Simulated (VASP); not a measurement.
# Sb2Os (Pnnm) in VASP: single point with PBE

Aim: the single point of Sb2Os with PBE.

Everything below comes from runs of VASP 6.6.1. Logs are shortened: lines on timing, memory, paths and dates and some standing lists are left out, and cuts for length are marked.

### Step 1. Starting point

It takes space group Pnnm (No. 58, orthorhombic). The conventional cell has a = 5.938 Å, b = 6.696 Å, c = 3.204 Å, α = 90.00°, β = 90.00°, γ = 90.00°. Sb (site symmetry m) has 3 Os at 2.63 to 2.66 Å and 1 Sb at 2.86 Å as nearest neighbours. Around Os (site symmetry 2/m) lie 6 Sb at 2.63 to 2.66 Å.

### Step 2. Single point, PBE

INCAR

```
ALGO = Fast
EDIFF = 1E-6
ENCUT = 520
GGA = PE
ISIF = 2
ISMEAR = 0
LASPH = T
LCHARG = F
LREAL = F
LWAVE = F
NBANDS = 27
NELM = 100
PREC = Accurate
SIGMA = 0.1
```

KPOINTS

```
k-points
0
Gamma
  4 4 6
```

POSCAR

```
Sb2Os
1.0
    5.9381000000      0.0000000000      0.0000000000
    0.0000000000      6.6961000000      0.0000000000
    0.0000000000      0.0000000000      3.2044000000
Sb Os
4 2
Direct
    0.1804500000      0.3588900000      0.0000000000
    0.8195500000      0.6411100000      0.0000000000
    0.6804500000      0.1411100000      0.5000000000
    0.3195500000      0.8588900000      0.5000000000
    0.0000000000      0.0000000000      0.0000000000
    0.5000000000      0.5000000000      0.5000000000
```

Potentials or basis: VASP PAW PBE potentials, release 64 (Sb, Os).

The run is started by

```sh
$ cat potpaw_PBE.64/Sb/POTCAR potpaw_PBE.64/Os/POTCAR > POTCAR
$ mpirun -np 1 vasp_std > vasp.out
```

OUTCAR:

```text
EDIFF = 1E-6
   ENCUT = 520
   GGA = PE
   ISIF = 2
   ISMEAR = 0
   LASPH = T
   LREAL = F
   NELM = 100
   PREC = Accurate

 ion  position               nearest neighbor table
   1  0.180  0.359  0.000-   5 2.63   6 2.66   6 2.66   2 2.86   3 3.68   3 3.68   3 3.68   3 3.68

   2  0.820  0.641  0.000-   5 2.63   6 2.66   6 2.66   1 2.86   4 3.68   4 3.68   4 3.68   4 3.68

   3  0.680  0.141  0.500-   6 2.63   5 2.66   5 2.66   4 2.86   1 3.68   1 3.68   1 3.68   1 3.68

   4  0.320  0.859  0.500-   6 2.63   5 2.66   5 2.66   3 2.86   2 3.68   2 3.68   2 3.68   2 3.68

   5  0.000  0.000  0.000-   1 2.63   2 2.63   3 2.66   4 2.66   3 2.66   4 2.66
   6  0.500  0.500  0.500-   3 2.63   4 2.63   1 2.66   2 2.66   1 2.66   2 2.66

  LATTYP: Found a simple orthorhombic cell.
 ALAT       =     3.2044000000
 B/A-ratio  =     1.8531082262
 C/A-ratio  =     2.0896579703

  Lattice vectors:

 A1 = (   0.0000000000,   0.0000000000,   3.2044000000)
 A2 = (   5.9381000000,   0.0000000000,   0.0000000000)
 A3 = (   0.0000000000,   6.6961000000,   0.0000000000)

Analysis of symmetry for initial positions (statically):
=====================================================================
 Subroutine PRICEL returns:
 Original cell was already a primitive cell.

 Routine SETGRP: Setting up the symmetry group for a
 simple orthorhombic supercell.

 Subroutine GETGRP returns: Found  8 space group operations
 (whereof  4 operations were pure point group operations)
 out of a pool of  8 trial point group operations.

The static configuration has the point symmetry C_2h.
 The point group associated with its full space group is D_2h.

Analysis of symmetry for dynamics (positions and initial velocities):
=====================================================================
 Subroutine PRICEL returns:
 Original cell was already a primitive cell.

 Routine SETGRP: Setting up the symmetry group for a
 simple orthorhombic supercell.

 Subroutine GETGRP returns: Found  8 space group operations
 (whereof  4 operations were pure point group operations)
 out of a pool of  8 trial point group operations.

The dynamic configuration has the point symmetry C_2h.
 The point group associated with its full space group is D_2h.

 Subroutine INISYM returns: Found  8 space group operations
 (whereof  4 operations are pure point group operations),
 and found     1 'primitive' translations

----------------------------------------------------------------------------------------

                                     Primitive cell

  volume of cell :     127.4137

  direct lattice vectors                    reciprocal lattice vectors
     5.938100000  0.000000000  0.000000000     0.168404035  0.000000000  0.000000000
     0.000000000  6.696100000  0.000000000     0.000000000  0.149340661  0.000000000
     0.000000000  0.000000000  3.204400000     0.000000000  0.000000000  0.312070903

  length of vectors
     5.938100000  6.696100000  3.204400000     0.168404035  0.149340661  0.312070903

  position of ions in fractional coordinates (direct lattice)
     0.180450000  0.358890000  0.000000000
     0.819550000  0.641110000  0.000000000
     0.680450000  0.141110000  0.500000000
     0.319550000  0.858890000  0.500000000
     0.000000000  0.000000000  0.000000000
     0.500000000  0.500000000  0.500000000

  ion indices of the primitive-cell ions
   primitive index   ion index
                 1           1
                 2           2
                 3           3
                 4           4
                 5           5
                 6           6

----------------------------------------------------------------------------------------

 KPOINTS: k-points

Automatic generation of k-mesh.
 Grid dimensions read from file:
 generate k-points for:    4    4    6

 Generating k-lattice:

  Cartesian coordinates                     Fractional coordinates (reciprocal lattice)
     0.042101009  0.000000000  0.000000000     0.250000000  0.000000000  0.000000000
     0.000000000  0.037335165  0.000000000     0.000000000  0.250000000  0.000000000
     0.000000000  0.000000000  0.052011817     0.000000000  0.000000000  0.166666667

  Length of vectors
     0.042101009  0.037335165  0.052011817

  Shift w.r.t. Gamma in fractional coordinates (k-lattice)
     0.000000000  0.000000000  0.000000000

 Subroutine IBZKPT returns following result:
 ===========================================

 Found     36 irreducible k-points:

 Following reciprocal coordinates:
            Coordinates               Weight
  0.000000  0.000000  0.000000      1.000000
  0.250000  0.000000  0.000000      2.000000
  0.500000  0.000000  0.000000      1.000000
  0.000000  0.250000  0.000000      2.000000
  0.250000  0.250000  0.000000      4.000000
  0.500000  0.250000  0.000000      2.000000
[... 16 lines left out ...]
  0.250000  0.250000  0.333333      8.000000
  0.500000  0.250000  0.333333      4.000000
 [... further k-points ...]
   k-points           NKPTS =     36   k-points in BZ     NKDIM =     36   number of bands    NBANDS=     27
   number of dos      NEDOS =    301   number of ions     NIONS =      6
   total plane-waves  NPLWV =  57600
   dimension x,y,z NGX =    48 NGY =   50 NGZ =   24
   dimension x,y,z NGXF=    96 NGYF=  100 NGZF=   48
   ions per type =               4   2
   NGX,Y,Z   is equivalent  to a cutoff of  13.44, 12.41, 12.45 a.u.
   NGXF,Y,Z  is equivalent  to a cutoff of  26.88, 24.83, 24.90 a.u.
 SYSTEM =  unknown system
   PREC   = accura    normal or accurate (medium, high low for compatibility)
   ISTART =      0    job   : 0-new  1-cont  2-samecut
   ICHARG =      2    charge: 1-file 2-atom 10-const
   ISPIN  =      1    spin polarized calculation?
   LNONCOLLINEAR =      F non collinear calculations
   LSORBIT =      F    spin-orbit coupling
   LASPH  =      T    aspherical Exc in radial PAW
   ENCUT  =  520.0 eV  38.22 Ry    6.18 a.u.  11.04 12.45  5.96*2*pi/ulx,y,z
   NELM   =    100;   NELMIN=  2; NELMDL= -5     # of ELM steps
   EDIFF  = 0.1E-05   stopping-criterion for ELM
   LREAL  =      F    real-space projection
   EDIFFG = 0.1E-04   stopping-criterion for IOM
   NSW    =      0    number of steps for IOM
   IBRION =     -1    ionic relax: 0-MD 1-quasi-New 2-CG
   NFREE  =      0    steps in history (QN), initial steepest desc. (CG)
   ISIF   =      2    stress and relaxation
   ISYM   =      2    0-nonsym 1-usesym 2-fastsym
   POTIM  = 0.5000    time-step for ionic-motion
   TEBEG  =    0.0;   TEEND  =   0.0 temperature during run
   PSTRESS=    0.0 pullay stress
   NELECT =      36.0000    total number of electrons
   NUPDOWN=      -1.0000    fix difference up-down
   EMIN   =  10.00;   EMAX   =-10.00  energy-range for DOS
   EFERMI =   0.00;   METHOD = LEGACY
   ISMEAR =     0;   SIGMA  =   0.10  broadening in eV -4-tet -1-fermi 0-gaus
   EFERMI_NEDOS =   21; number of points for ismear=-14 and -15
   IALGO  =     68    algorithm
   IMIX   =      4    mixing-type and parameters
     AMIX     =   0.40;   BMIX     =  1.00
     AMIX_MAG =   1.60;   BMIX_MAG =  1.00
  volume/ion in A,a.u.               =      21.24       143.31
  Fermi-wavevector in a.u.,A,eV,Ry     =   1.074246  2.030030 15.701174  1.154004
  Thomas-Fermi vector in A             =   2.210068
   LORBIT       =      0    0 simple, 1 ext, 2 COOP (PROOUT), +10 PAW based schemes
   GGA     = PE    functional components
   LHFCALC =     F    Hartree Fock is set to
   AEXX    =    0.0000 exact exchange contribution
   IVDW    =     0    specifies the selected vdW correction
   LEPSILON=     F    determine dielectric tensor
   LRPA    =     F    only Hartree local field effects (RPA)
 non-spin polarized calculation
 RMM-DIIS sequential band-by-band and
 Gauss-broadening in eV      SIGMA  =   0.10
  energy-cutoff  :      520.00
  volume of cell :      127.41
 maximum number of plane-waves:      3454
 NGX is ok and might be reduce to    48
   NGX = 23   NGY = 25   NGZ = 11

 number of electron      36.0000001 magnetization

 Free energy of the ion-electron system (eV)
  ---------------------------------------------------
  ext. energy  EPLUGINS =         0.00000000
  ---------------------------------------------------
  free energy    TOTEN  =       -39.04534396 eV

  energy without entropy =      -39.04533213  energy(sigma->0) =      -39.04533804

 E-fermi :   9.0156     XC(G=0): -11.2534

 val. band max:        8.7854514517   @ k =   0.5000   0.5000   0.5000
 cond. band min:       9.2458720345   @ k =   0.0000   0.0000   0.3333
 fundamental gap:      0.4604205828
 Fermi energy:         9.0155512269

 k-point     1 :       0.0000    0.0000    0.0000
  band No.  band energies     occupation
      1      -3.9117      2.00000
      2      -1.7163      2.00000
      3      -0.6709      2.00000
      4      -0.2417      2.00000
      5       2.2484      2.00000
      6       3.2866      2.00000
[... 19 lines left out ...]
     26      15.7911      0.00000
     27      16.2505      0.00000

 k-point     2 :       0.2500    0.0000    0.0000
  band No.  band energies     occupation
      1      -3.6275      2.00000
      2      -1.8229      2.00000
      3      -0.9772      2.00000
      4      -0.7089      2.00000
      5       2.9155      2.00000
      6       3.4895      2.00000
[... 19 lines left out ...]
     26      14.8542      0.00000
     27      15.0733      0.00000

 k-point     3 :       0.5000    0.0000    0.0000
  band No.  band energies     occupation
      1      -2.8124      2.00000
      2      -2.8124      2.00000
      3      -0.9106      2.00000
      4      -0.9106      2.00000
      5       2.8137      2.00000
      6       2.8137      2.00000
[... 594 lines left out ...]
      1      -1.8739      2.00000
      2      -0.8760      2.00000
      3       0.0730      2.00000
      4       0.4814      2.00000
      5       3.8639      2.00000
      6       4.1863      2.00000
[... 19 lines left out ...]
     26      13.7210      0.00000
     27      13.9476      0.00000

 k-point    24 :       0.5000    0.2500    0.3333
  band No.  band energies     occupation
      1      -1.3569      2.00000
      2      -1.3569      2.00000
      3       0.1670      2.00000
      4       0.1670      2.00000
      5       4.0844      2.00000
      6       4.0844      2.00000
[... 19 lines left out ...]
     26      13.4453      0.00000
     27      14.6361      0.00000

 [... further k-points ...]

------------------------ aborting loop because EDIFF is reached ----------------------------------------

  FORCE on cell =-STRESS in cart. coord.  units (eV):
  Direction    XX          YY          ZZ          XY          YZ          ZX
  --------------------------------------------------------------------------------------
  -------------------------------------------------------------------------------------
  Total        4.7214365      3.6803979      3.9524040     -0.0000000      0.0000000      0.0000000
  in kB       59.3702082     46.2795574     49.6999274     -0.0000000      0.0000000      0.0000000
  external PRESSURE =      51.7832310 kB  Pullay stress =       0.0000000 kB

 VOLUME and BASIS-vectors are now :
 -----------------------------------------------------------------------------
  energy-cutoff  :      520.00
  volume of cell :      127.41
      direct lattice vectors                 reciprocal lattice vectors
     5.938100000  0.000000000  0.000000000     0.168404035  0.000000000  0.000000000
     0.000000000  6.696100000  0.000000000     0.000000000  0.149340661  0.000000000
     0.000000000  0.000000000  3.204400000     0.000000000  0.000000000  0.312070903

 POSITION                                       TOTAL-FORCE (eV/Angst)
 -----------------------------------------------------------------------------------
      1.07153      2.40316      0.00000        -0.044591     -0.160216      0.000000
      4.86657      4.29294      0.00000         0.044591      0.160216      0.000000
      4.04058      0.94489      1.60220        -0.044591      0.160216      0.000000
      1.89752      5.75121      1.60220         0.044591     -0.160216      0.000000
      0.00000      0.00000      0.00000         0.000000      0.000000      0.000000
      2.96905      3.34805      1.60220         0.000000      0.000000      0.000000
 -----------------------------------------------------------------------------------
    total drift:                               -0.000000     -0.000000     -0.000000

  FREE ENERGIE OF THE ION-ELECTRON SYSTEM (eV)
  ---------------------------------------------------
  free  energy   TOTEN  =       -39.0453439552 eV

  energy  without entropy=      -39.0453321266  energy(sigma->0) =      -39.04533804
```

Run time: 1.7 min. Hardware: 1 thread of Intel Xeon Platinum 8488C (Sapphire Rapids), shared host; peak memory 0.29 GiB.

What came out:

```
Free energy            : -39.0453 eV
Pressure               : 5.2 GPa
Largest force          : 0.166 eV/Å
Band gap on the k mesh : 0.46 eV, indirect (least direct gap 0.96 eV)
```

Forces in eV/Å, atoms in the order of the input:
```
Sb  -0.045 -0.160  0.000
Sb   0.045  0.160  0.000
Sb  -0.045  0.160  0.000
Sb   0.045 -0.160  0.000
Os   0.000  0.000  0.000
Os   0.000  0.000  0.000
```

Stress tensor (GPa, compression positive):
```
5.94 0.00 0.00
0.00 4.63 0.00
0.00 0.00 4.97
```

Levels at points of the mesh, in eV from the valence-band top:
| k point | band 14 | band 15 | band 16 | band 17 | band 18 | band 19 | band 20 | band 21 | band 22 | band 23 |
| --- | --- | --- | --- | --- | --- | --- | --- | --- | --- | --- |
| (0.00, 0.00, 0.00) | -1.70 | -1.17 | -0.48 | -0.45 | -0.44 | 2.20 | 2.49 | 3.48 | 3.99 | 4.44 |
| (0.50, 0.00, 0.00) | -1.77 | -0.81 | -0.81 | -0.57 | -0.57 | 3.02 | 3.02 | 4.23 | 4.23 | 4.42 |
| (0.00, 0.50, 0.00) | -1.68 | -0.62 | -0.62 | -0.44 | -0.44 | 2.56 | 2.56 | 3.08 | 3.08 | 3.50 |
| (0.50, 0.50, 0.00) | -1.84 | -0.96 | -0.96 | -0.46 | -0.46 | 1.71 | 1.71 | 4.34 | 4.34 | 4.48 |
| (0.00, 0.00, 0.50) | -2.59 | -1.40 | -1.40 | -0.63 | -0.63 | 1.07 | 1.07 | 2.06 | 2.06 | 3.23 |
| (0.50, 0.00, 0.50) | -1.77 | -1.67 | -1.67 | -0.85 | -0.85 | 1.42 | 1.42 | 2.52 | 2.52 | 3.39 |
| (0.00, 0.50, 0.50) | -2.18 | -1.72 | -1.72 | -0.40 | -0.40 | 1.08 | 1.08 | 1.46 | 1.46 | 2.89 |
| (0.50, 0.50, 0.50) | -1.74 | -1.58 | -1.58 | 0.00 | 0.00 | 1.12 | 1.12 | 2.41 | 2.41 | 3.56 |

Caveat: spin-orbit coupling is left out, which moves the levels of the heavy elements.
